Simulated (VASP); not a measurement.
# YSi2Ir2 (I4/mmm) in VASP: single point with PBEsol

Aim: the single point of YSi2Ir2 with PBEsol.

Program: VASP 6.6.1. These are calculated values, not measurements. Logs are shortened: lines on timing, memory, paths and dates and some standing lists are left out, and cuts for length are marked.

### 1 The cell of the first run

The structure is tetragonal, space group I4/mmm (No. 139). Conventional cell: a = 4.038 Å, b = 4.038 Å, c = 9.907 Å, α = 90.00°, β = 90.00°, γ = 90.00°. Within 4.1 Å of Y (site symmetry 4/mmm) lie 10 Si at 3.10 to 3.75 Å and 8 Ir at 3.20 Å and 4 Y at 4.04 Å. Si (site symmetry 4mm) has 4 Ir at 2.39 Å and 1 Si at 2.40 Å and 4 Y at 3.10 Å within 3.2 Å. Ir (site symmetry -4m2) has 4 Si at 2.39 Å and 4 Ir at 2.86 Å and 4 Y at 3.20 Å within 3.2 Å.

### 2 Single point, PBEsol

The input, INCAR:

```
  PREC = Accurate
  ENCUT = 520
  EDIFF = 1E-7
  ISMEAR = 0
  SIGMA = 0.05
  LREAL = False
  LASPH = True
  NELM = 100
  ALGO = Normal
  ISIF = 2
  LWAVE = False
  LCHARG = False
  GGA = PS
  NBANDS = 26
```

The input, KPOINTS:

```
regular mesh
0
Gamma
  16 16 16
```

The input, POSCAR:

```
YSi2Ir2
1.0
   -2.0189246424      2.0189246424      4.9534726274
    2.0189246424     -2.0189246424      4.9534726274
    2.0189246424      2.0189246424     -4.9534726274
Y Si Ir
1 2 2
Direct
    0.0000000000      0.0000000000      0.0000000000
    0.3787084617      0.3787084617      0.0000000000
    0.6212915383      0.6212915383      0.0000000000
    0.7500000000      0.2500000000      0.5000000000
    0.2500000000      0.7500000000      0.5000000000
```

Potentials or basis: VASP PAW PBE potentials, release 64 (Y_sv, Si, Ir).

Command:

```sh
> cat potpaw_PBE.64/Y_sv/POTCAR potpaw_PBE.64/Si/POTCAR potpaw_PBE.64/Ir/POTCAR > POTCAR
> mpirun -np 1 vasp_std > vasp.out
```

OUTCAR:

```text
PREC = Accurate
   ENCUT = 520
   EDIFF = 1E-7
   ISMEAR = 0
   LREAL = False
   LASPH = True
   NELM = 100
   ISIF = 2
   GGA = PS

 ion  position               nearest neighbor table
   1  0.000  0.000  0.000-   2 3.10   3 3.10   3 3.10   3 3.10   3 3.10   2 3.10   2 3.10   2 3.10
                             5 3.20   4 3.20   5 3.20   4 3.20   4 3.20   4 3.20   5 3.20   5 3.20
   2  0.379  0.379  0.000-   5 2.39   4 2.39   4 2.39   5 2.39   3 2.40   1 3.10   1 3.10   1 3.10
                             1 3.10   1 3.75
   3  0.621  0.621  0.000-   5 2.39   4 2.39   4 2.39   5 2.39   2 2.40   1 3.10   1 3.10   1 3.10
                             1 3.10   1 3.75
   4  0.750  0.250  0.500-   2 2.39   3 2.39   2 2.39   3 2.39   5 2.86   5 2.86   5 2.86   5 2.86
                             1 3.20   1 3.20   1 3.20   1 3.20
   5  0.250  0.750  0.500-   2 2.39   3 2.39   2 2.39   3 2.39   4 2.86   4 2.86   4 2.86   4 2.86
                             1 3.20   1 3.20   1 3.20   1 3.20

  LATTYP: Found a body centered tetragonal cell.
 ALAT       =     4.0378492848
 C/A-ratio  =     2.4535203164

  Lattice vectors:

 A1 = (  -2.0189246424,   2.0189246424,   4.9534726274)
 A2 = (   2.0189246424,  -2.0189246424,   4.9534726274)
 A3 = (   2.0189246424,   2.0189246424,  -4.9534726274)

Analysis of symmetry for initial positions (statically):
=====================================================================
 Subroutine PRICEL returns:
 Original cell was already a primitive cell.

 Routine SETGRP: Setting up the symmetry group for a
 body centered tetragonal supercell.

 Subroutine GETGRP returns: Found 16 space group operations
 (whereof 16 operations were pure point group operations)
 out of a pool of 16 trial point group operations.

The static configuration has the point symmetry D_4h.

Analysis of symmetry for dynamics (positions and initial velocities):
=====================================================================
 Subroutine PRICEL returns:
 Original cell was already a primitive cell.

 Routine SETGRP: Setting up the symmetry group for a
 body centered tetragonal supercell.

 Subroutine GETGRP returns: Found 16 space group operations
 (whereof 16 operations were pure point group operations)
 out of a pool of 16 trial point group operations.

The dynamic configuration has the point symmetry D_4h.

 Subroutine INISYM returns: Found 16 space group operations
 (whereof 16 operations are pure point group operations),
 and found     1 'primitive' translations

----------------------------------------------------------------------------------------

                                     Primitive cell

  volume of cell :      80.7625

  direct lattice vectors                    reciprocal lattice vectors
    -2.018924642  2.018924642  4.953472627     0.000000000  0.247656594  0.100939288
     2.018924642 -2.018924642  4.953472627     0.247656594  0.000000000  0.100939288
     2.018924642  2.018924642 -4.953472627     0.247656594  0.247656594  0.000000000

  length of vectors
     5.717429885  5.717429885  5.717429885     0.267436961  0.267436961  0.350239314

  position of ions in fractional coordinates (direct lattice)
     0.000000000  0.000000000  0.000000000
     0.378708462  0.378708462  0.000000000
     0.621291538  0.621291538  0.000000000
     0.750000000  0.250000000  0.500000000
     0.250000000  0.750000000  0.500000000

  ion indices of the primitive-cell ions
   primitive index   ion index
                 1           1
                 2           2
                 3           3
                 4           4
                 5           5

----------------------------------------------------------------------------------------

 KPOINTS: regular mesh

Automatic generation of k-mesh.
 Grid dimensions read from file:
 generate k-points for:   16   16   16

 Generating k-lattice:

  Cartesian coordinates                     Fractional coordinates (reciprocal lattice)
     0.000000000  0.015478537  0.006308705     0.062500000 -0.000000000  0.000000000
     0.015478537  0.000000000  0.006308705    -0.000000000  0.062500000  0.000000000
     0.015478537  0.015478537  0.000000000     0.000000000  0.000000000  0.062500000

  Length of vectors
     0.016714810  0.016714810  0.021889957

  Shift w.r.t. Gamma in fractional coordinates (k-lattice)
     0.000000000  0.000000000  0.000000000

 Subroutine IBZKPT returns following result:
 ===========================================

 Found    349 irreducible k-points:

 Following reciprocal coordinates:
            Coordinates               Weight
  0.000000  0.000000  0.000000      1.000000
  0.062500  0.000000  0.000000      8.000000
  0.125000  0.000000  0.000000      8.000000
  0.187500  0.000000  0.000000      8.000000
  0.250000  0.000000  0.000000      8.000000
  0.312500  0.000000  0.000000      8.000000
[... 16 lines left out ...]
 -0.125000  0.062500  0.000000     16.000000
 -0.062500  0.062500  0.000000      4.000000
 [... further k-points ...]
   k-points           NKPTS =    349   k-points in BZ     NKDIM =    349   number of bands    NBANDS=     26
   number of dos      NEDOS =    301   number of ions     NIONS =      5
   total plane-waves  NPLWV = 110592
   dimension x,y,z NGX =    48 NGY =   48 NGZ =   48
   dimension x,y,z NGXF=    96 NGYF=   96 NGZF=   96
   ions per type =               1   2   2
   NGX,Y,Z   is equivalent  to a cutoff of  13.96, 13.96, 13.96 a.u.
   NGXF,Y,Z  is equivalent  to a cutoff of  27.91, 27.91, 27.91 a.u.
 SYSTEM =  unknown system
   PREC   = accura    normal or accurate (medium, high low for compatibility)
   ISTART =      0    job   : 0-new  1-cont  2-samecut
   ICHARG =      2    charge: 1-file 2-atom 10-const
   ISPIN  =      1    spin polarized calculation?
   LNONCOLLINEAR =      F non collinear calculations
   LSORBIT =      F    spin-orbit coupling
   LASPH  =      T    aspherical Exc in radial PAW
   ENCUT  =  520.0 eV  38.22 Ry    6.18 a.u.  10.63 10.63 10.63*2*pi/ulx,y,z
   NELM   =    100;   NELMIN=  2; NELMDL= -5     # of ELM steps
   EDIFF  = 0.1E-06   stopping-criterion for ELM
   LREAL  =      F    real-space projection
   EDIFFG = 0.1E-05   stopping-criterion for IOM
   NSW    =      0    number of steps for IOM
   IBRION =     -1    ionic relax: 0-MD 1-quasi-New 2-CG
   NFREE  =      0    steps in history (QN), initial steepest desc. (CG)
   ISIF   =      2    stress and relaxation
   ISYM   =      2    0-nonsym 1-usesym 2-fastsym
   POTIM  = 0.5000    time-step for ionic-motion
   TEBEG  =    0.0;   TEEND  =   0.0 temperature during run
   PSTRESS=    0.0 pullay stress
   NELECT =      37.0000    total number of electrons
   NUPDOWN=      -1.0000    fix difference up-down
   EMIN   =  10.00;   EMAX   =-10.00  energy-range for DOS
   EFERMI =   0.00;   METHOD = LEGACY
   ISMEAR =     0;   SIGMA  =   0.05  broadening in eV -4-tet -1-fermi 0-gaus
   EFERMI_NEDOS =   21; number of points for ismear=-14 and -15
   IALGO  =     38    algorithm
   IMIX   =      4    mixing-type and parameters
     AMIX     =   0.40;   BMIX     =  1.00
     AMIX_MAG =   1.60;   BMIX_MAG =  1.00
  volume/ion in A,a.u.               =      16.15       109.00
  Fermi-wavevector in a.u.,A,eV,Ry     =   1.262037  2.384904 21.670507  1.592737
  Thomas-Fermi vector in A             =   2.395466
   LORBIT       =      0    0 simple, 1 ext, 2 COOP (PROOUT), +10 PAW based schemes
   GGA     = PS    functional components
   LHFCALC =     F    Hartree Fock is set to
   AEXX    =    0.0000 exact exchange contribution
   IVDW    =     0    specifies the selected vdW correction
   LEPSILON=     F    determine dielectric tensor
   LRPA    =     F    only Hartree local field effects (RPA)
 non-spin polarized calculation
 Gauss-broadening in eV      SIGMA  =   0.05
  energy-cutoff  :      520.00
  volume of cell :       80.76
 maximum number of plane-waves:      2206
 NGX is ok and might be reduce to    48
   NGX = 21   NGY = 21   NGZ = 21

 number of electron      36.9999999 magnetization

 Free energy of the ion-electron system (eV)
  ---------------------------------------------------
  ext. energy  EPLUGINS =         0.00000000
  ---------------------------------------------------
  free energy    TOTEN  =       -43.62697599 eV

  energy without entropy =      -43.62429547  energy(sigma->0) =      -43.62563573

 E-fermi :   8.3910     XC(G=0): -12.0767

 val. band max:        8.3892410671   @ k =   0.3125   0.1875   0.0000
 cond. band min:       8.3947136698   @ k =  -0.3125  -0.3125   0.1875
 fundamental gap:      0.0054726027
 Fermi energy:         8.3910342845

 k-point     1 :       0.0000    0.0000    0.0000
  band No.  band energies     occupation
      1     -33.9696      2.00000
      2     -14.0318      2.00000
      3     -14.0121      2.00000
      4     -14.0121      2.00000
      5      -3.5437      2.00000
      6      -0.2754      2.00000
[... 18 lines left out ...]
     25      12.6111      0.00000
     26      12.9798      0.00000

 k-point     2 :       0.0625    0.0000    0.0000
  band No.  band energies     occupation
      1     -33.9694      2.00000
      2     -14.0317      2.00000
      3     -14.0174      2.00000
      4     -14.0115      2.00000
      5      -3.4959      2.00000
      6      -0.2735      2.00000
[... 18 lines left out ...]
     25      12.7995      0.00000
     26      12.9347      0.00000

 k-point     3 :       0.1250    0.0000    0.0000
  band No.  band energies     occupation
      1     -33.9688      2.00000
      2     -14.0328      2.00000
      3     -14.0307      2.00000
      4     -14.0098      2.00000
      5      -3.3551      2.00000
      6      -0.2692      2.00000
[... 572 lines left out ...]
 k-point    23 :      -0.1250    0.0625    0.0000
  band No.  band energies     occupation
      1     -33.9686      2.00000
      2     -14.0319      2.00000
      3     -14.0300      2.00000
      4     -14.0149      2.00000
      5      -3.3336      2.00000
      6      -0.2054      2.00000
[... 18 lines left out ...]
     25      12.8991      0.00000
     26      13.6235      0.00000

 k-point    24 :      -0.0625    0.0625    0.0000
  band No.  band energies     occupation
      1     -33.9692      2.00000
      2     -14.0310      2.00000
      3     -14.0176      2.00000
      4     -14.0159      2.00000
      5      -3.4610      2.00000
      6      -0.2394      2.00000
[... 18 lines left out ...]
     25      12.9126      0.00000
     26      13.0488      0.00000

 [... further k-points ...]

------------------------ aborting loop because EDIFF is reached ----------------------------------------

  FORCE on cell =-STRESS in cart. coord.  units (eV):
  Direction    XX          YY          ZZ          XY          YZ          ZX
  --------------------------------------------------------------------------------------
  -------------------------------------------------------------------------------------
  Total        0.2610028      0.2610028      0.1071114      0.0000000      0.0000000      0.0000000
  in kB        5.1778051      5.1778051      2.1248888      0.0000000      0.0000000      0.0000000
  external PRESSURE =       4.1601663 kB  Pullay stress =       0.0000000 kB

 VOLUME and BASIS-vectors are now :
 -----------------------------------------------------------------------------
  energy-cutoff  :      520.00
  volume of cell :       80.76
      direct lattice vectors                 reciprocal lattice vectors
    -2.018924642  2.018924642  4.953472627     0.000000000  0.247656594  0.100939288
     2.018924642 -2.018924642  4.953472627     0.247656594  0.000000000  0.100939288
     2.018924642  2.018924642 -4.953472627     0.247656594  0.247656594  0.000000000

 POSITION                                       TOTAL-FORCE (eV/Angst)
 -----------------------------------------------------------------------------------
      0.00000      0.00000      0.00000        -0.000000     -0.000000     -0.000000
      0.00000      0.00000      3.75184         0.000000      0.000000      0.068870
      0.00000      0.00000      6.15510         0.000000      0.000000     -0.068870
      0.00000      2.01892      2.47674        -0.000000     -0.000000     -0.000000
      2.01892      0.00000      2.47674        -0.000000     -0.000000     -0.000000
 -----------------------------------------------------------------------------------
    total drift:                                0.000000     -0.000000      0.000000

  FREE ENERGIE OF THE ION-ELECTRON SYSTEM (eV)
  ---------------------------------------------------
  free  energy   TOTEN  =       -43.6269759898 eV

  energy  without entropy=      -43.6242954716  energy(sigma->0) =      -43.62563573
```

Run time: 22 min. Hardware: 1 thread of Intel Xeon Platinum 8488C (Sapphire Rapids), shared host; peak memory 0.94 GiB.

Results:

```
Free energy            : -43.6270 eV
Pressure               : 0.4 GPa
Largest force          : 0.069 eV/Å
Band gap on the k mesh : zero (an odd number of electrons rules out a gap without spin polarisation)
```

Forces in eV/Å, atoms in the order of the input:
```
Y    0.000  0.000  0.000
Si   0.000  0.000  0.069
Si   0.000  0.000 -0.069
Ir   0.000  0.000  0.000
Ir   0.000  0.000  0.000
```

Stress tensor (GPa, compression positive):
```
0.52 0.00 0.00
0.00 0.52 0.00
0.00 0.00 0.21
```

Caveat: the PAW data sets were made with another functional, which shifts forces and pressure a little; spin-orbit coupling is left out, which moves the levels of the heavy elements.
